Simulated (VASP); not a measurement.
# Li5CuSO2 (P4/mmm) in VASP: single point with PBEsol

Aim: the single point of Li5CuSO2 with PBEsol.

Program: VASP 6.6.1. These are calculated values, not measurements. Logs are shortened: lines on timing, memory, paths and dates and some standing lists are left out, and cuts for length are marked.

### 1 The cell of the first run

Symmetry: P4/mmm, No. 123, tetragonal system. The conventional cell has a = 3.863 Å, b = 3.863 Å, c = 7.750 Å, α = 90.00°, β = 90.00°, γ = 90.00°. Li (site symmetry 4/mmm) has 2 O at 2.05 Å and 8 Li at 2.59 Å within 2.7 Å. Li (site symmetry 2mm) has 2 O at 1.96 Å and 2 Li at 2.59 Å and 2 S at 2.59 Å within 2.6 Å. Within 2.4 Å of Cu (site symmetry 4/mmm) lie 2 O at 1.82 Å. Within 3.4 Å of S (site symmetry 4/mmm) lie 12 Li at 2.59 to 2.73 Å. Within 2.4 Å of O (site symmetry 4mm) lie 1 Cu at 1.82 Å and 5 Li at 1.96 to 2.05 Å.

### 2 Single point, PBEsol

INCAR reads:

```
SYSTEM = Li5CuSO2
PREC = Accurate ; ENCUT = 520
EDIFF = 1E-6 ; ISMEAR = 0
SIGMA = 0.01 ; LREAL = .False.
LASPH = .True. ; NELM = 100
ALGO = Normal ; ISIF = 2
LWAVE = .False. ; LCHARG = .False.
GGA = PS ; NBANDS = 32
```

KPOINTS reads:

```
regular mesh
0
Gamma
  5 5 3
  0 0 0
```

POSCAR reads:

```
Li5CuSO2
1.0
    3.8633450000      0.0000000000      0.0000000000
    0.0000000000      3.8633450000      0.0000000000
    0.0000000000      0.0000000000      7.7502690000
Li Cu S O
5 1 1 2
Direct
    0.0000000000      0.0000000000      0.5000000000
    0.0000000000      0.5000000000      0.2776420000
    0.0000000000      0.5000000000      0.7223580000
    0.5000000000      0.0000000000      0.2776420000
    0.5000000000      0.0000000000      0.7223580000
    0.0000000000      0.0000000000      0.0000000000
    0.5000000000      0.5000000000      0.5000000000
    0.0000000000      0.0000000000      0.2351010000
    0.0000000000      0.0000000000      0.7648990000
```

Potentials or basis: VASP PAW PBE potentials, release 64 (Li_sv, Cu, S, O).

The run is started by

```sh
> cat potpaw_PBE.64/Li_sv/POTCAR potpaw_PBE.64/Cu/POTCAR potpaw_PBE.64/S/POTCAR potpaw_PBE.64/O/POTCAR > POTCAR
> mpirun -np 1 vasp_std > vasp.out
```

OUTCAR:

```text
SYSTEM = Li5CuSO2
   PREC = Accurate
   ENCUT = 520
   EDIFF = 1E-6
   ISMEAR = 0
   LREAL = .False.
   LASPH = .True.
   NELM = 100
   ISIF = 2
   GGA = PS

 ion  position               nearest neighbor table
   1  0.000  0.000  0.500-   8 2.05   9 2.05   4 2.59   5 2.59   2 2.59   3 2.59   2 2.59   3 2.59
                             4 2.59   5 2.59
   2  0.000  0.500  0.278-   8 1.96   8 1.96   1 2.59   1 2.59   7 2.59   7 2.59
   3  0.000  0.500  0.722-   9 1.96   9 1.96   1 2.59   1 2.59   7 2.59   7 2.59
   4  0.500  0.000  0.278-   8 1.96   8 1.96   1 2.59   7 2.59   1 2.59   7 2.59
   5  0.500  0.000  0.722-   9 1.96   9 1.96   1 2.59   7 2.59   1 2.59   7 2.59
   6  0.000  0.000  0.000-   8 1.82   9 1.82
   7  0.500  0.500  0.500-   2 2.59   3 2.59   4 2.59   5 2.59   4 2.59   5 2.59   2 2.59   3 2.59

   8  0.000  0.000  0.235-   6 1.82   4 1.96   2 1.96   2 1.96   4 1.96   1 2.05
   9  0.000  0.000  0.765-   6 1.82   5 1.96   3 1.96   3 1.96   5 1.96   1 2.05

  LATTYP: Found a simple tetragonal cell.
 ALAT       =     3.8633450000
 C/A-ratio  =     2.0061032603

  Lattice vectors:

 A1 = (   3.8633450000,   0.0000000000,   0.0000000000)
 A2 = (   0.0000000000,   3.8633450000,   0.0000000000)
 A3 = (   0.0000000000,   0.0000000000,   7.7502690000)

Analysis of symmetry for initial positions (statically):
=====================================================================
 Subroutine PRICEL returns:
 Original cell was already a primitive cell.

 Routine SETGRP: Setting up the symmetry group for a
 simple tetragonal supercell.

 Subroutine GETGRP returns: Found 16 space group operations
 (whereof 16 operations were pure point group operations)
 out of a pool of 16 trial point group operations.

The static configuration has the point symmetry D_4h.

Analysis of symmetry for dynamics (positions and initial velocities):
=====================================================================
 Subroutine PRICEL returns:
 Original cell was already a primitive cell.

 Routine SETGRP: Setting up the symmetry group for a
 simple tetragonal supercell.

 Subroutine GETGRP returns: Found 16 space group operations
 (whereof 16 operations were pure point group operations)
 out of a pool of 16 trial point group operations.

The dynamic configuration has the point symmetry D_4h.

 Subroutine INISYM returns: Found 16 space group operations
 (whereof 16 operations are pure point group operations),
 and found     1 'primitive' translations

[... 102 lines left out ...]
   ISYM   =      2    0-nonsym 1-usesym 2-fastsym
   POTIM  = 0.5000    time-step for ionic-motion
   TEBEG  =    0.0;   TEEND  =   0.0 temperature during run
   PSTRESS=    0.0 pullay stress
   NELECT =      44.0000    total number of electrons
   NUPDOWN=      -1.0000    fix difference up-down
   EMIN   =  10.00;   EMAX   =-10.00  energy-range for DOS
   EFERMI =   0.00;   METHOD = LEGACY
   ISMEAR =     0;   SIGMA  =   0.01  broadening in eV -4-tet -1-fermi 0-gaus
   EFERMI_NEDOS =   21; number of points for ismear=-14 and -15
   IALGO  =     38    algorithm
   IMIX   =      4    mixing-type and parameters
     AMIX     =   0.40;   BMIX     =  1.00
     AMIX_MAG =   1.60;   BMIX_MAG =  1.00
  volume/ion in A,a.u.               =      12.85        86.74
  Fermi-wavevector in a.u.,A,eV,Ry     =   1.186163  2.241524 19.143170  1.406983
  Thomas-Fermi vector in A             =   2.322342
   LORBIT       =      0    0 simple, 1 ext, 2 COOP (PROOUT), +10 PAW based schemes
   GGA     = PS    functional components
   LHFCALC =     F    Hartree Fock is set to
   AEXX    =    0.0000 exact exchange contribution
   IVDW    =     0    specifies the selected vdW correction
   LEPSILON=     F    determine dielectric tensor
   LRPA    =     F    only Hartree local field effects (RPA)
 non-spin polarized calculation
 Gauss-broadening in eV      SIGMA  =   0.01
  energy-cutoff  :      520.00
  volume of cell :      115.68
 maximum number of plane-waves:      3128
 NGX is ok and might be reduce to    30
   NGX = 15   NGY = 15   NGZ = 29

 number of electron      43.9999981 magnetization

 Free energy of the ion-electron system (eV)
  ---------------------------------------------------
  ext. energy  EPLUGINS =         0.00000000
  ---------------------------------------------------
  free energy    TOTEN  =       -41.99666800 eV

  energy without entropy =      -41.99666800  energy(sigma->0) =      -41.99666800

 E-fermi :   1.8838     XC(G=0):  -8.9954

 val. band max:        1.7937915163   @ k =   0.4000   0.0000   0.0000
 cond. band min:       4.2817476844   @ k =   0.4000   0.0000   0.0000
 fundamental gap:      2.4879561681
 Fermi energy:         1.8838458381

 k-point     1 :       0.0000    0.0000    0.0000
  band No.  band energies     occupation
      1     -42.2777      2.00000
      2     -41.8447      2.00000
      3     -41.8420      2.00000
      4     -41.7935      2.00000
      5     -41.7926      2.00000
      6     -15.2272      2.00000
[... 409 lines left out ...]
     31      10.8553      0.00000
     32      11.0986      0.00000

------------------------ aborting loop because EDIFF is reached ----------------------------------------

  FORCE on cell =-STRESS in cart. coord.  units (eV):
  Direction    XX          YY          ZZ          XY          YZ          ZX
  --------------------------------------------------------------------------------------
  -------------------------------------------------------------------------------------
  Total       -1.5263439     -1.5263439     -2.5826260      0.0000000      0.0000000      0.0000000
  in kB      -21.1406930    -21.1406930    -35.7707746      0.0000000      0.0000000      0.0000000
  external PRESSURE =     -26.0173869 kB  Pullay stress =       0.0000000 kB

 VOLUME and BASIS-vectors are now :
 -----------------------------------------------------------------------------
  energy-cutoff  :      520.00
  volume of cell :      115.68
      direct lattice vectors                 reciprocal lattice vectors
     3.863345000  0.000000000  0.000000000     0.258843049  0.000000000  0.000000000
     0.000000000  3.863345000  0.000000000     0.000000000  0.258843049  0.000000000
     0.000000000  0.000000000  7.750269000     0.000000000  0.000000000  0.129027780

 POSITION                                       TOTAL-FORCE (eV/Angst)
 -----------------------------------------------------------------------------------
      0.00000      0.00000      3.87513         0.000000     -0.000000      0.000000
      0.00000      1.93167      2.15180        -0.000000     -0.000000     -0.002885
      0.00000      1.93167      5.59847        -0.000000     -0.000000      0.002885
      1.93167      0.00000      2.15180        -0.000000      0.000000     -0.002885
      1.93167      0.00000      5.59847         0.000000      0.000000      0.002885
      0.00000      0.00000      0.00000         0.000000     -0.000000      0.000000
      1.93167      1.93167      3.87513         0.000000     -0.000000      0.000000
      0.00000      0.00000      1.82210        -0.000000      0.000000     -0.175588
      0.00000      0.00000      5.92817         0.000000     -0.000000      0.175588
 -----------------------------------------------------------------------------------
    total drift:                                0.000000      0.000000      0.000000

  FREE ENERGIE OF THE ION-ELECTRON SYSTEM (eV)
  ---------------------------------------------------
  free  energy   TOTEN  =       -41.9966680045 eV

  energy  without entropy=      -41.9966680045  energy(sigma->0) =      -41.99666800
```

OSZICAR:

```text
N       E                     dE             d eps       ncg     rms          rms(c)
DAV:   1     0.409333316288E+03    0.40933E+03   -0.19213E+04   768   0.154E+03
DAV:   2     0.177080107089E+02   -0.39163E+03   -0.36166E+03   816   0.419E+02
DAV:   3    -0.368332368438E+02   -0.54541E+02   -0.53207E+02   984   0.139E+02
DAV:   4    -0.494214660030E+02   -0.12588E+02   -0.12474E+02  1520   0.476E+01
DAV:   5    -0.501393571947E+02   -0.71789E+00   -0.71746E+00   960   0.138E+01    0.197E+01
DAV:   6    -0.482880296683E+02    0.18513E+01   -0.14085E+02  1128   0.115E+02    0.151E+01
DAV:   7    -0.423598296332E+02    0.59282E+01   -0.20282E+01  1104   0.706E+01    0.541E+00
DAV:   8    -0.420984514574E+02    0.26138E+00   -0.42413E+00  1248   0.307E+01    0.226E+00
DAV:   9    -0.419979062168E+02    0.10055E+00   -0.55693E-01  1288   0.132E+01    0.660E-01
DAV:  10    -0.419949204298E+02    0.29858E-02   -0.68807E-02  1240   0.394E+00    0.257E-01
DAV:  11    -0.419970363321E+02   -0.21159E-02   -0.20420E-02  1264   0.144E+00    0.242E-01
DAV:  12    -0.419977044582E+02   -0.66813E-03   -0.81573E-03  1024   0.632E-01    0.243E-01
DAV:  13    -0.419967183730E+02    0.98609E-03   -0.63099E-03  1096   0.162E+00    0.631E-02
DAV:  14    -0.419966671505E+02    0.51222E-04   -0.61365E-04  1248   0.373E-01    0.193E-02
DAV:  15    -0.419966669987E+02    0.15188E-06   -0.82618E-05  1232   0.116E-01    0.107E-02
DAV:  16    -0.419966678688E+02   -0.87014E-06   -0.17930E-05  1072   0.327E-02    0.574E-03
DAV:  17    -0.419966680045E+02   -0.13572E-06   -0.25526E-06   832   0.306E-02
   1 F= -.41996668E+02 E0= -.41996668E+02  d E =-.181173E-38
```

Wall time 36 s (1 thread of Intel Xeon Platinum 8488C (Sapphire Rapids), shared host); peak memory 0.23 GiB.

Results:

| Property | Result |
| --- | --- |
| Free energy | -41.9967 eV |
| Largest force | 0.176 eV/Å |
| Band gap on the k mesh | 2.49 eV, direct |

Forces in eV/Å, atoms in the order of the input:
```
Li   0.000  0.000  0.000
Li   0.000  0.000 -0.003
Li   0.000  0.000  0.003
Li   0.000  0.000 -0.003
Li   0.000  0.000  0.003
Cu   0.000  0.000  0.000
S    0.000  0.000  0.000
O    0.000  0.000 -0.176
O    0.000  0.000  0.176
```

Levels at points of the mesh, in eV from the valence-band top:
```csv
k point,band 20,band 21,band 22,band 23,band 24,band 25
"(0.00, 0.00, 0.00)",-0.64,-0.44,-0.44,2.66,5.36,5.39
```

Caveat: the cutoff is under 1.25 times the usual one of these potentials, so pressure, stress and relaxed cells hold a basis-set (Pulay) error; the PAW data sets were made with another functional, which shifts forces and pressure a little. A k mesh can miss the band edges.
